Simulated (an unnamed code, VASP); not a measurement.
# SiO2 in two plane-wave programs, part 3 of 3

Wanted: the spread between two codes on one cell, functional and k mesh. The cell is taken from a series of runs on this material, whose earlier steps may have relaxed, scaled, displaced or heated it; both programs get it as it stands.

VASP 6.6.1 and the unnamed code.

So far: Set-up; VASP: zone-centre phonons, PBEsol.

**3. The unnamed code: zone-centre phonons, PBEsol**

Level of this step: the unnamed code beside VASP: Kohn-Sham DFT, plane waves, PBEsol (unnamed code).

The unnamed code runs on its PAW soft_1 files.

The same cell, functional and mesh now go to the unnamed code.

Contents of input.yaml:

```yaml
crystal:
  lattice:
    - [3.9981187446, 2.3083149334, 2.6209611049]
    - [-3.9981187446, 2.3083149334, 2.6209611049]
    - [0.0, -4.6166298669, 2.6209611049]
  atoms:
    - { symbol: Si, position: [0.7148028519, 0.2851971481, 0.5] }
    - { symbol: Si, position: [0.5, 0.7148028519, 0.2851971481] }
    - { symbol: Si, position: [0.2851971481, 0.5, 0.7148028519] }
    - { symbol: O, position: [0.3089790329, 0.6910209671, 0.5] }
    - { symbol: O, position: [0.5, 0.3089790329, 0.6910209671] }
    - { symbol: O, position: [0.6910209671, 0.5, 0.3089790329] }
    - { symbol: O, position: [0.0, 0.3336046859, 0.6663953141] }
    - { symbol: O, position: [0.6663953141, 0.0, 0.3336046859] }
    - { symbol: O, position: [0.3336046859, 0.6663953141, 0.0] }
kpoints:
  mp_grid: { grid: [6, 6, 6] }
hamiltonian:
  xc: pbesol
  pseudopotentials: { kind: paw, paw: { folder: soft_1 }, xc_functional: pbe }
scf:
  occupations: { method: fixed }
output:
  eigenvalues: true
basis:
  ecutwfc: 600.0
phonons:
  method: dfpt
  dielectric: true
  rigid_motions: translations
```

Command:

```console
$ dft run input.yaml --threads 4 --pin off --max-ram 10240MiB --backend cpu --events-out ev --progress --plain --runs-dir out
```

Numbers of over 12 decimals in the logs are rounded to 6 here.

The program printed:

```text
Engine: dft, aarch64-unknown-linux-gnu
Pseudopotentials: kind: paw
Pseudopotential: Si, paw, valence charge 4, recommended cutoff 420 eV (normal), soft_1/Si.paw
Pseudopotential: O, paw, valence charge 6, recommended cutoff 420 eV (normal), soft_1/O.paw
Functional definition: PBEsol
  exchange = pbesol_x
  correlation = pbesol_c
Crystal: 9 atoms, lattice volume = 145.132 Å³
Basis set: ecut = 600 eV, 4829 PW (Γ), exchange–correlation on 90×90×90 points (8 copies of the dense FFT grid, shifted against one another)
Bands: 33, of which v1, the nominal top of the filled ones, is band 24 counted from 1 (23 counted from 0)
Symmetry: 6 space group operations
k-points: 112 of 216 (irreducible under 1 space group operation, time reversal used)
Non-local potential: Si, projectors of the file, l = 0: 2, l = 1: 2, l = 2: 1
Non-local potential: O, projectors of the file, l = 0: 2, l = 1: 2, l = 2: 1
PAW form: soft (Blöchl's): semilocal exchange-correlation on the pseudo side does not see the compensation charge
PAW frozen core: Si, regenerated for the run's functional, and the local potential with it (the file was generated under x = pbe(κ = 0.804, μ = 0.219515), c = pbe(β = 0.066725))
PAW frozen core: O, regenerated for the run's functional, and the local potential with it (the file was generated under x = pbe(κ = 0.804, μ = 0.219515), c = pbe(β = 0.066725))
PAW one-centre angular grid: Si, 110 points (default); XC on 64 Gauss nodes
PAW one-centre angular grid: O, 110 points (default); XC on 64 Gauss nodes
Initial density: superposition of atomic densities (chi_scale 0.1, normalization cell, long waves kept (reshape's long-wave potential 0.03 eV rms))
Initial wavefunctions: pseudopotential atomic-orbital guess
Functional: x = pbesol(κ = 0.804, μ = 0.123457), c = pbesol(β = 0.046)
SCF iter   1: F=—  HF=-5244.185125 eV  |F-HF|=—  |Δ(HF+E_count)|=         —  Δρ=1.08e-1  dr2=1.58e1  ethr=3.10e-3  ⟨swp⟩=4.9  Hψ=16559  notcnv=0  defer=646
preconditioner: auto → Resta (q_TF=auto, 2.269 Å⁻¹)  ε∞=2.5  [insulator: Δε(μ)=7.145 eV  Ē_g=17.725 eV  n_scr=24 (ndim 8)  ℏωp=21.4 eV  f_vac=0.202  ε∞_Penn≈2.5]
SCF iter   2: F=—  HF=-5239.858185 eV  |F-HF|=—  |Δ(HF+E_count)|=    4.33e0  Δρ=3.95e-2  dr2=9.76e-1  ethr=3.10e-3  ⟨swp⟩=4.1  Hψ=10310  notcnv=0  defer=647
SCF iter   3: F=—  HF=-5239.715479 eV  |F-HF|=—  |Δ(HF+E_count)|=   1.43e-1  Δρ=1.82e-2  dr2=3.09e-1  ethr=2.03e-3  ⟨swp⟩=2.0  Hψ=3604  notcnv=0  defer=771
SCF iter   4: F=—  HF=-5239.697046 eV  |F-HF|=—  |Δ(HF+E_count)|=   1.84e-2  Δρ=1.66e-3  dr2=5.15e-3  ethr=6.44e-4  ⟨swp⟩=2.8  Hψ=5998  notcnv=0  defer=779
SCF iter   5: F=—  HF=-5239.705326 eV  |F-HF|=—  |Δ(HF+E_count)|=   8.28e-3  Δρ=1.52e-3  dr2=2.57e-3  ethr=1.07e-5  ⟨swp⟩=4.0  Hψ=6243  notcnv=0  defer=782
SCF iter   6: F=—  HF=-5239.705215 eV  |F-HF|=—  |Δ(HF+E_count)|=   1.11e-4  Δρ=2.78e-4  dr2=1.30e-4  ethr=5.35e-6  ⟨swp⟩=3.5  Hψ=6970  notcnv=0  defer=781
SCF iter   7: F=—  HF=-5239.705454 eV  |F-HF|=—  |Δ(HF+E_count)|=   2.39e-4  Δρ=6.25e-5  dr2=7.28e-6  ethr=2.70e-7  ⟨swp⟩=2.8  Hψ=5690  notcnv=0  defer=784
SCF iter   8: F=—  HF=-5239.705482 eV  |F-HF|=—  |Δ(HF+E_count)|=   2.76e-5  Δρ=1.28e-5  dr2=3.33e-7  ethr=1.52e-8  ⟨swp⟩=2.0  Hψ=5596  notcnv=0  defer=777
SCF iter   9: F=—  HF=-5239.705432 eV  |F-HF|=—  |Δ(HF+E_count)|=   4.98e-5  Δρ=2.34e-6  dr2=1.32e-8  ethr=6.94e-10  ⟨swp⟩=2.3  Hψ=6362  notcnv=0  defer=608
SCF iter  10: F=—  HF=-5239.705432 eV  |F-HF|=—  |Δ(HF+E_count)|=   4.56e-8  Δρ=4.10e-7  dr2=2.94e-10  ethr=2.74e-11  ⟨swp⟩=2.0  Hψ=5303  notcnv=0  defer=661
SCF iter  11: F=-5239.705432 eV  HF=-5239.705432 eV  |F-HF|=1.82e-11  |Δ(HF+E_count)|=  8.16e-10  Δρ=2.00e-7  dr2=4.05e-11  ethr=1.00e-12  ⟨swp⟩=19.1  Hψ=30393  notcnv=0
SCF 1 converged in 11 iterations: F = -5239.705432 eV  dr2 = 4.05e-11
  greatest PAW one-centre occupation: 0.860 electrons in one spin orbital (limit 2), on the O atom at site 5 (counted from 0), in its partial waves of l = 0
NSCF: frozen V_eff on 2 k-points
DFPT response loops at Γ: preconditioner auto → none (the input reference at scf.mixing.eps_inf says where Resta's filter doesn't serve); β = 0.50; Broyden in place of MSR1
SCF converged after 11 iterations
Free energy (F): -5239.705432 eV
Harris-Foulkes:  -5239.705432 eV  (|F-HF|=1.82e-11)
Internal energy: -5239.705432 eV  (E = F + TS)
E sigma→0 (E₀):  -5239.705432 eV
Fermi energy:    0.153661 eV
--- Per-component energies (eV) ---
  E_band       = -315.383588
  E_kinetic    = 1160.698912
  E_local      = -3821.780455  (includes V_loc(G=0)·N_el)
  E_nonlocal   = 382.892092
  E_hartree    = 1463.598484
  E_xc         = -594.794335
  E_vxc        = -691.345569  (∫ρ·V_xc dr)
  E_paw        = -2441.737220  (= ΣΔE_a)
  E_vpaw       = -273.047075  (= ΣTr[D̂ρ^β])
  E_aug_tail   = 0.001222  (compensation charges beyond the density's cutoff)
  E_ewald      = -1388.890543
  E_core_change = 0.306410  (= ΣΔE_core)
  E_smearing   = -0.000000  (= −TS)
  E_closure    = -0.000000  (closes the sum)
  Σ components = -5239.705432   (vs F -5239.705432, Δ=0.00e0)
--- Band table (eV; the first three rows and the last of 112) ---
  k-point 0: bands = [... 20 lower, -0.7126, -0.2129, -0.2129, 0.1537, 5.8077, 9.3075, 9.4163, 9.4163, ... 5 higher]
  k-point 1: bands = [... 20 lower, -0.6960, -0.4047, -0.0795, 0.0874, 6.0678, 9.0975, 9.2741, 9.5407, ... 5 higher]
  k-point 2: bands = [... 20 lower, -0.7281, -0.5988, -0.0965, 0.0744, 6.7319, 8.6039, 8.9889, 9.6450, ... 5 higher]
  k-point 111: bands = [... 20 lower, -0.8558, -0.8285, -0.6393, -0.6393, 8.9452, 9.2786, 9.4583, 9.4583, ... 5 higher]
--- Phonons (Γ-DFPT): 8 representative perturbations + reference, on 112 of 216 k-points (Σ response iterations 31) ---
  k mesh reduced under 1 symmetry operation, with k and −k counted as one. Each operation leaves every solved perturbation unchanged. A smaller set is not considered because the run solves the response to a homogeneous field
  ASR residual: 1.626e-4 → 0.000e0 eV/Å²; symmetrization residual: 1.808e-5 eV/Å²
  ASR residual per site (eV/Å²): 4.32e-5 4.32e-5 4.32e-5 1.63e-4 1.63e-4 1.63e-4 1.53e-4 1.53e-4 1.53e-4
  Γ frequencies (cm⁻¹): 0.00 0.00 0.00 44.48 146.97 146.97 282.20 282.20 317.02 338.91 359.74 359.74 398.90 398.90 429.42 561.31 699.51 699.51 795.64 795.64 814.69 1000.79 1015.83 1015.83 1060.63 1134.97 1134.97
  ε∞ (high-frequency dielectric tensor):
        2.115036    -0.000000    -0.000000
       -0.000000     2.115036    -0.000000
       -0.000000    -0.000000     2.169726
  ε⁰ (static dielectric tensor: ions relaxed, cell fixed):
        3.498366     0.000000     0.000000
        0.000000     3.498366    -0.000000
        0.000000    -0.000000     3.838857
  ε⁰ − ε∞ (ionic part):
        1.383330     0.000000     0.000000
        0.000000     1.383330    -0.000000
        0.000000    -0.000000     1.669131
  softest optical mode at Γ: 44.48 cm⁻¹; the repairs (sum rule, projections) moved no ω² at Γ by more than (3.38 cm⁻¹)²
  Born effective charges Z* (e; rows j = field, columns β = displacement):
    site 0:
         3.54588    0.00000    0.00000
        -0.00000    2.65660    0.61149
         0.00000    0.09933    3.35278
    site 1:
         2.87892   -0.38507   -0.52957
        -0.38507    3.32356   -0.30574
        -0.08602   -0.04967    3.35278
    site 2:
         2.87892    0.38507    0.52957
         0.38507    3.32356   -0.30574
         0.08602   -0.04967    3.35278
    site 3:
        -1.12471    0.00000    0.00000
        -0.00000   -2.48744   -0.00154
        -0.00000   -0.09387   -0.96026
    site 4:
        -2.14676   -0.59008    0.00133
        -0.59008   -1.46539    0.00077
         0.08129    0.04694   -0.96026
    site 5:
[...]
site 6:
[...]
site 7:
[...]
site 8:
[...]
Z* charge neutrality: 7.171e-5 e pre-enforcement
  k-mesh period / interband length: 31.9 Å / 1.03 Å = 30.82 at k = (0.0000, 0.0000, 0.0000), direct gap 5.654 eV — 14 or more, which is no proof of convergence
  optical modes at Γ without the LO–TO term, one row a degenerate level:
      ω (cm⁻¹)  modes    IR ((D/Å)²/amu)
[...]
optical modes at Γ + LO–TO along q̂ = [1.0000, 0.0000, 0.0000]:
      ω (cm⁻¹)  modes    IR ((D/Å)²/amu)
[...]
optical modes at Γ + LO–TO along q̂ = [0.0000, 1.0000, 0.0000]:
      ω (cm⁻¹)  modes    IR ((D/Å)²/amu)
[...]
optical modes at Γ + LO–TO along q̂ = [0.0000, 0.0000, 1.0000]:
      ω (cm⁻¹)  modes    IR ((D/Å)²/amu)
[...]
561.31      1             0.0000
        699.51      2             9.8648
        795.64      2             2.7007
        814.69      1             0.0000
       1001.17      1             0.0310
       1015.83      2            75.0216
       1134.97      2             1.9746
       1216.30      1            54.6601
```

It took 5.2 min on 4 threads of Arm Neoverse V2, shared host; peak memory 3.2 GiB.

**4. Comparison**

Known differences besides the potentials themselves: fixed occupations in the unnamed code, narrow Gaussian smearing in VASP; the unnamed code makes its cores anew for this functional, VASP keeps those of its PBE data sets. Total energies have different zeros and are not compared.

Both answers:

```csv
quantity,unnamed code,VASP,difference
ε∞ xx,2.12,2.11,+0.39 %
ε∞ yy,2.12,2.11,+0.39 %
ε∞ zz,2.17,2.16,+0.48 %
Born charge of Si1 (mean of the diagonal) (e),3.19,3.16,+0.03
Born charge of O4 (mean of the diagonal) (e),-1.52,-1.51,-0.01
optical mode 1 (cm⁻¹),44.5,36.1,+8.4
optical mode 2 to 3 (cm⁻¹),147.0,143.9,+2.12 %
optical mode 4 to 5 (cm⁻¹),282.2,282.2,+0.01 %
optical mode 6 (cm⁻¹),317.0,316.8,+0.06 %
optical mode 7 (cm⁻¹),338.9,339.4,-0.14 %
optical mode 8 to 9 (cm⁻¹),359.7,360.8,-0.29 %
optical mode 10 to 11 (cm⁻¹),398.9,399.7,-0.20 %
optical mode 12 (cm⁻¹),429.4,430.2,-0.18 %
optical mode 13 (cm⁻¹),561.3,561.1,+0.03 %
optical mode 14 to 15 (cm⁻¹),699.5,700.0,-0.07 %
optical mode 16 to 17 (cm⁻¹),795.6,797.9,-0.29 %
optical mode 18 (cm⁻¹),814.7,817.0,-0.28 %
optical mode 19 (cm⁻¹),1000.8,1015.0,-1.40 %
optical mode 20 to 21 (cm⁻¹),1015.8,1028.9,-1.27 %
optical mode 22 (cm⁻¹),1060.6,1074.5,-1.29 %
optical mode 23 to 24 (cm⁻¹),1135.0,1141.8,-0.60 %
```

Modes are paired by rising frequency, not by their patterns, so a pair may set unlike modes beside each other; they are those without the splitting of longitudinal modes.

**5. What came out**

```json
{
  "r.m.s. difference of the optical zone-centre modes, each program's sorted by frequency (zone-centre phonons, PBEsol)": "6.3 cm⁻¹",
  "difference in optical mode 2 to 3 (zone-centre phonons, PBEsol)": "+2.1 %"
}
```

**Reading.** The r.m.s. difference of the optical zone-centre modes, each program's sorted by frequency is 6.3 cm⁻¹ (zone-centre phonons, PBEsol). Among the rows given in per cent, the largest difference of the zone-centre phonons, PBEsol pair is in optical mode 2 to 3, +2.1 %. What causes the difference of the zone-centre phonons, PBEsol pair stays open here. Such differences can come from data sets, numerical settings and the points named under the comparisons, not from the functional's error against experiment.

[Lines on the potential files, build, host, timing and source positions are cut from VASP's logs without a mark.]

[Logs are printed without paths, hosts, clocks, repeated set-up lines and the standing remarks that a program may print on its own settings, such as how far it seeks lower states.]

[Hosts, paths, dates, database ids (printed as entryN), source tags and the programs' standing remarks are cut or masked in the printed files.]

[VASP runs that did not converge can be left out without a line of their own.]
